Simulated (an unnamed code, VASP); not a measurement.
# Cross-check of Mg3Sb2 between VASP and the unnamed code, part 2 of 2

Wanted: the spread between two codes on one cell, functional and k mesh.  The cell comes out of the VASP series on this material, whose earlier steps may have relaxed, scaled or displaced it; both programs get it as it stands.

VASP 6.6.1 and the unnamed code.

So far. Step 4 (Differences): The walks stopped with 0.00 GPa left in the unnamed code and -0.02 GPa in VASP; each walk ends within a tolerance, so the volume difference is uncertain by about these residues over the bulk modulus, most in soft cells.

The database entry behind the starting cell is an old determination (1933), so it need not match the best structure at ambient conditions.

## (5) the unnamed code: relaxation of cell and atoms, PBE

Level of this step: the unnamed code beside VASP: Kohn-Sham DFT, plane waves, PBE (unnamed code).

The relaxed volume is the usual yardstick between codes: its relative difference is about their pressure difference at one cell divided by the bulk modulus. The cell compared in this pair holds 134.85 Å³, against 129.16 Å³ for the pair before.

Input file input.yaml:

```yaml
crystal:
  lattice:
    - [4.6182801725, 0.0, 0.0]
    - [-2.3091400863, 3.9995479512, 0.0]
    - [0.0, 0.0, 7.3005789125]
  atoms:
    - { symbol: Sb, position: [0.6666666667, 0.3333333333, 0.765] }
    - { symbol: Sb, position: [0.3333333333, 0.6666666667, 0.235] }
    - { symbol: Mg, position: [0.6666666667, 0.3333333333, 0.37] }
    - { symbol: Mg, position: [0.3333333333, 0.6666666667, 0.63] }
    - { symbol: Mg, position: [0.0, 0.0, 0.0] }
hamiltonian:
  xc: pbe
  pseudopotentials: { kind: paw }
kpoints:
  mp_grid: { grid: [8, 8, 4] }
scf:
  occupations: { method: methfessel_paxton, width: 0.15 }
relax:
  f_tol: 0.01
  max_steps: 60
  cell: { stress_tol: 0.05 }
output:
  forces: true
  stress: true
  write_density: true
  write_potential: true
  elf: true
  volumetric_format: npy
```

On the command line:

```console
> dft run input.yaml --threads 4 --pin off --max-ram 9216MiB --backend cpu --events-out ev --progress --plain --runs-dir out
```

Numbers of over 12 decimals in the logs are rounded to 6 here.

Log:

```text
[...]
Crystal: 5 atoms, lattice volume = 134.849 Å³
Basis set: ecut = 420 eV, 2671 PW (Γ), exchange–correlation on 64×64×100 points (8 copies of the dense FFT grid, shifted against one another)
Bands: 36, of which v1, the nominal top of the filled ones, is band 30 counted from 1 (29 counted from 0)
Symmetry: 12 space group operations
[...]
k-points: 35 of 256
[...]
- [4.597239, 2.8735982857614697e-11, -3.712819821610188e-18]
    - [-2.298619, 3.981326, 2.47521321439786e-18]
    - [-5.8692268730088035e-18, 1.1295332383011903e-18, 7.272798]
  atoms:
    - { symbol: Sb, position: [0.666667, 0.333333, 0.774235] }
    - { symbol: Sb, position: [0.333333, 0.666667, 0.225765] }
    - { symbol: Mg, position: [0.666667, 0.333333, 0.367831] }
    - { symbol: Mg, position: [0.333333, 0.666667, 0.632169] }
    - { symbol: Mg, position: [0, 0, 0] }
[key lines of the parts left out:]
SCF converged after 5 iterations
Free energy (F): -18742.276517 eV
Fermi energy:    7.299775 eV
P = ⅓ Tr σ = -0.0334 GPa (-0.334 kbar)
```

Run time: 12 s. Hardware: 4 threads of Arm Neoverse V1, shared host; peak memory 0.49 GiB; 45 s of CPU time.

## (6) VASP: relaxation of cell and atoms, PBE

The same cell, functional, mesh and smearing now go to VASP, with its own data sets and cutoff.

Input file INCAR:

```
SYSTEM = Mg3Sb2
PREC = Accurate
ENCUT = 450
EDIFF = 1E-06
NELM = 100
ISMEAR = 1
SIGMA = 0.15
LREAL = .FALSE.
ALGO = Normal
GGA = PE
NBANDS = 14
LORBIT = 11
LWAVE = .FALSE.
LCHARG = .FALSE.
KPAR = 4
IBRION = 2
NSW = 50
ISIF = 3
EDIFFG = -0.004
```

Input file POSCAR:

```
Mg3Sb2
1.0
    4.6182801725      0.0000000000      0.0000000000
   -2.3091400863      3.9995479512      0.0000000000
    0.0000000000      0.0000000000      7.3005789125
Sb Mg
2 3
Direct
    0.6666666667      0.3333333333      0.7650000000
    0.3333333333      0.6666666667      0.2350000000
    0.6666666667      0.3333333333      0.3700000000
    0.3333333333      0.6666666667      0.6300000000
    0.0000000000      0.0000000000      0.0000000000
```

Input file KPOINTS:

```
Automatic mesh
0
Gamma
8 8 4
0 0 0
```

The projector-augmented-wave data sets are Sb and Mg (PBE family, release 64).

On the command line:

```console
> mpirun -np 4 vasp_std
```

Log:

```text
[banner, memory and clock lines left out]
running    4 mpi-ranks, on    1 nodes
[...]
LDA part: xc-table for (Slater+PW92), standard interpolation
 POSCAR, INCAR and KPOINTS ok, starting setup
[...]
entering main loop
       N       E                     dE             d eps       ncg     rms          rms(c)
DAV:   1     0.403273408805E+02    0.40327E+02   -0.47363E+03   980   0.768E+02
DAV:   2    -0.118669030793E+02   -0.52194E+02   -0.47832E+02  1212   0.113E+02
DAV:   3    -0.151832682854E+02   -0.33164E+01   -0.32224E+01  1328   0.303E+01
DAV:   4    -0.152385069172E+02   -0.55239E-01   -0.54952E-01  1190   0.420E+00
[...]
DAV:  11    -0.146144368734E+02    0.82357E-05   -0.41759E-05  1238   0.282E-02    0.339E-03
DAV:  12    -0.146144384104E+02   -0.15370E-05   -0.34615E-06  1142   0.108E-02    0.204E-03
DAV:  13    -0.146144383628E+02    0.47581E-07   -0.52718E-08   748   0.156E-03
   1 F= -.14614438E+02 E0= -.14614811E+02  d E =-.146144E+02
[... from here on, the cycles between the ionic steps are left out ...]
   2 F= -.14631370E+02 E0= -.14631729E+02  d E =-.169321E-01
   3 F= -.14640870E+02 E0= -.14641199E+02  d E =-.264314E-01
   4 F= -.14644962E+02 E0= -.14645303E+02  d E =-.409237E-02
   5 F= -.14646006E+02 E0= -.14646351E+02  d E =-.513633E-02
   6 F= -.14646122E+02 E0= -.14646463E+02  d E =-.116408E-03
   7 F= -.14646181E+02 E0= -.14646523E+02  d E =-.174848E-03
   8 F= -.14646182E+02 E0= -.14646523E+02  d E =-.175490E-03
   9 F= -.14646166E+02 E0= -.14646508E+02  d E =-.160420E-03
  10 F= -.14646181E+02 E0= -.14646523E+02  d E =-.174746E-03
  11 F= -.14646185E+02 E0= -.14646527E+02  d E =-.429583E-05
[...]
trial-energy change:   -0.000004  1 .order   -0.000004   -0.000005   -0.000004
 step:   5.6537(harm=  6.7730)  dis= 0.00134  next Energy=   -14.646192 (dE=-0.109E-04)
 reached required accuracy - stopping structural energy minimisation
```

OUTCAR, selected parts (step 6):

```text
  Total       -0.0068276     -0.0068276      0.0034262      0.0000000      0.0000000     -0.0000000
  in kB       -0.0821856     -0.0821856      0.0412421      0.0000000      0.0000000     -0.0000000
  external PRESSURE =      -0.0410430 kB  Pullay stress =       0.0000000 kB

 POSITION                                       TOTAL-FORCE (eV/Angst)
 -----------------------------------------------------------------------------------
      2.29868      1.32714      5.63257        -0.000000      0.000000      0.000693
     -0.00000      2.65428      1.63917         0.000000     -0.000000     -0.000693
      2.29868      1.32714      2.67474        -0.000000      0.000000      0.003761
     -0.00000      2.65428      4.59700         0.000000     -0.000000     -0.003761
      0.00000      0.00000      0.00000         0.000000     -0.000000      0.000000
 -----------------------------------------------------------------------------------
    total drift:                                0.000000      0.000000      0.000000

  FREE ENERGIE OF THE ION-ELECTRON SYSTEM (eV)
  ---------------------------------------------------
  free  energy   TOTEN  =       -14.6461850959 eV

  energy  without entropy=      -14.6472111574  energy(sigma->0) =      -14.64652712

[... 2 parts as in an earlier step ...]

[... 2 further parts left out ...]
[key lines of the parts left out:]
E-fermi :   4.4632
```

## (7) Differences

Both answers:

```
                                         quantity  unnamed   VASP  difference
                                      volume (Å³)  133.11  133.10     +0.01 %
edge a after relaxation, in the typed setting (Å)   4.597   4.597     +0.00 %
edge c after relaxation, in the typed setting (Å)   7.273   7.272     +0.02 %
```

The walks stopped with -0.03 GPa left in the unnamed code and 0.00 GPa in VASP; each walk ends within a tolerance, so the volume difference is uncertain by about these residues over the bulk modulus, most in soft cells.

## (8) Results

```
difference in volume (relaxation of cell and atoms, PBEsol)                                     : -0.30 %
difference in edge c after relaxation, in the typed setting (relaxation of cell and atoms, PBE) : 0.015 %
```

The difference in volume is -0.30 % (relaxation of cell and atoms, PBEsol), within the 1.2 % picked in this series as the mark of a large difference, as far as the stopping tolerances let one tell. Differences of this kind measure data sets and numerical settings, not the functional's error against experiment.

[Lines on the potential files, build, host, timing and source positions are cut from VASP's logs without a mark.]

[Logs are printed without paths, hosts, clocks, repeated set-up lines and the standing remarks that a program may print on its own settings, such as how far it seeks lower states.]

[Hosts, paths, dates, database ids (printed as entryN), source tags and the programs' standing remarks are cut or masked in the printed files.]
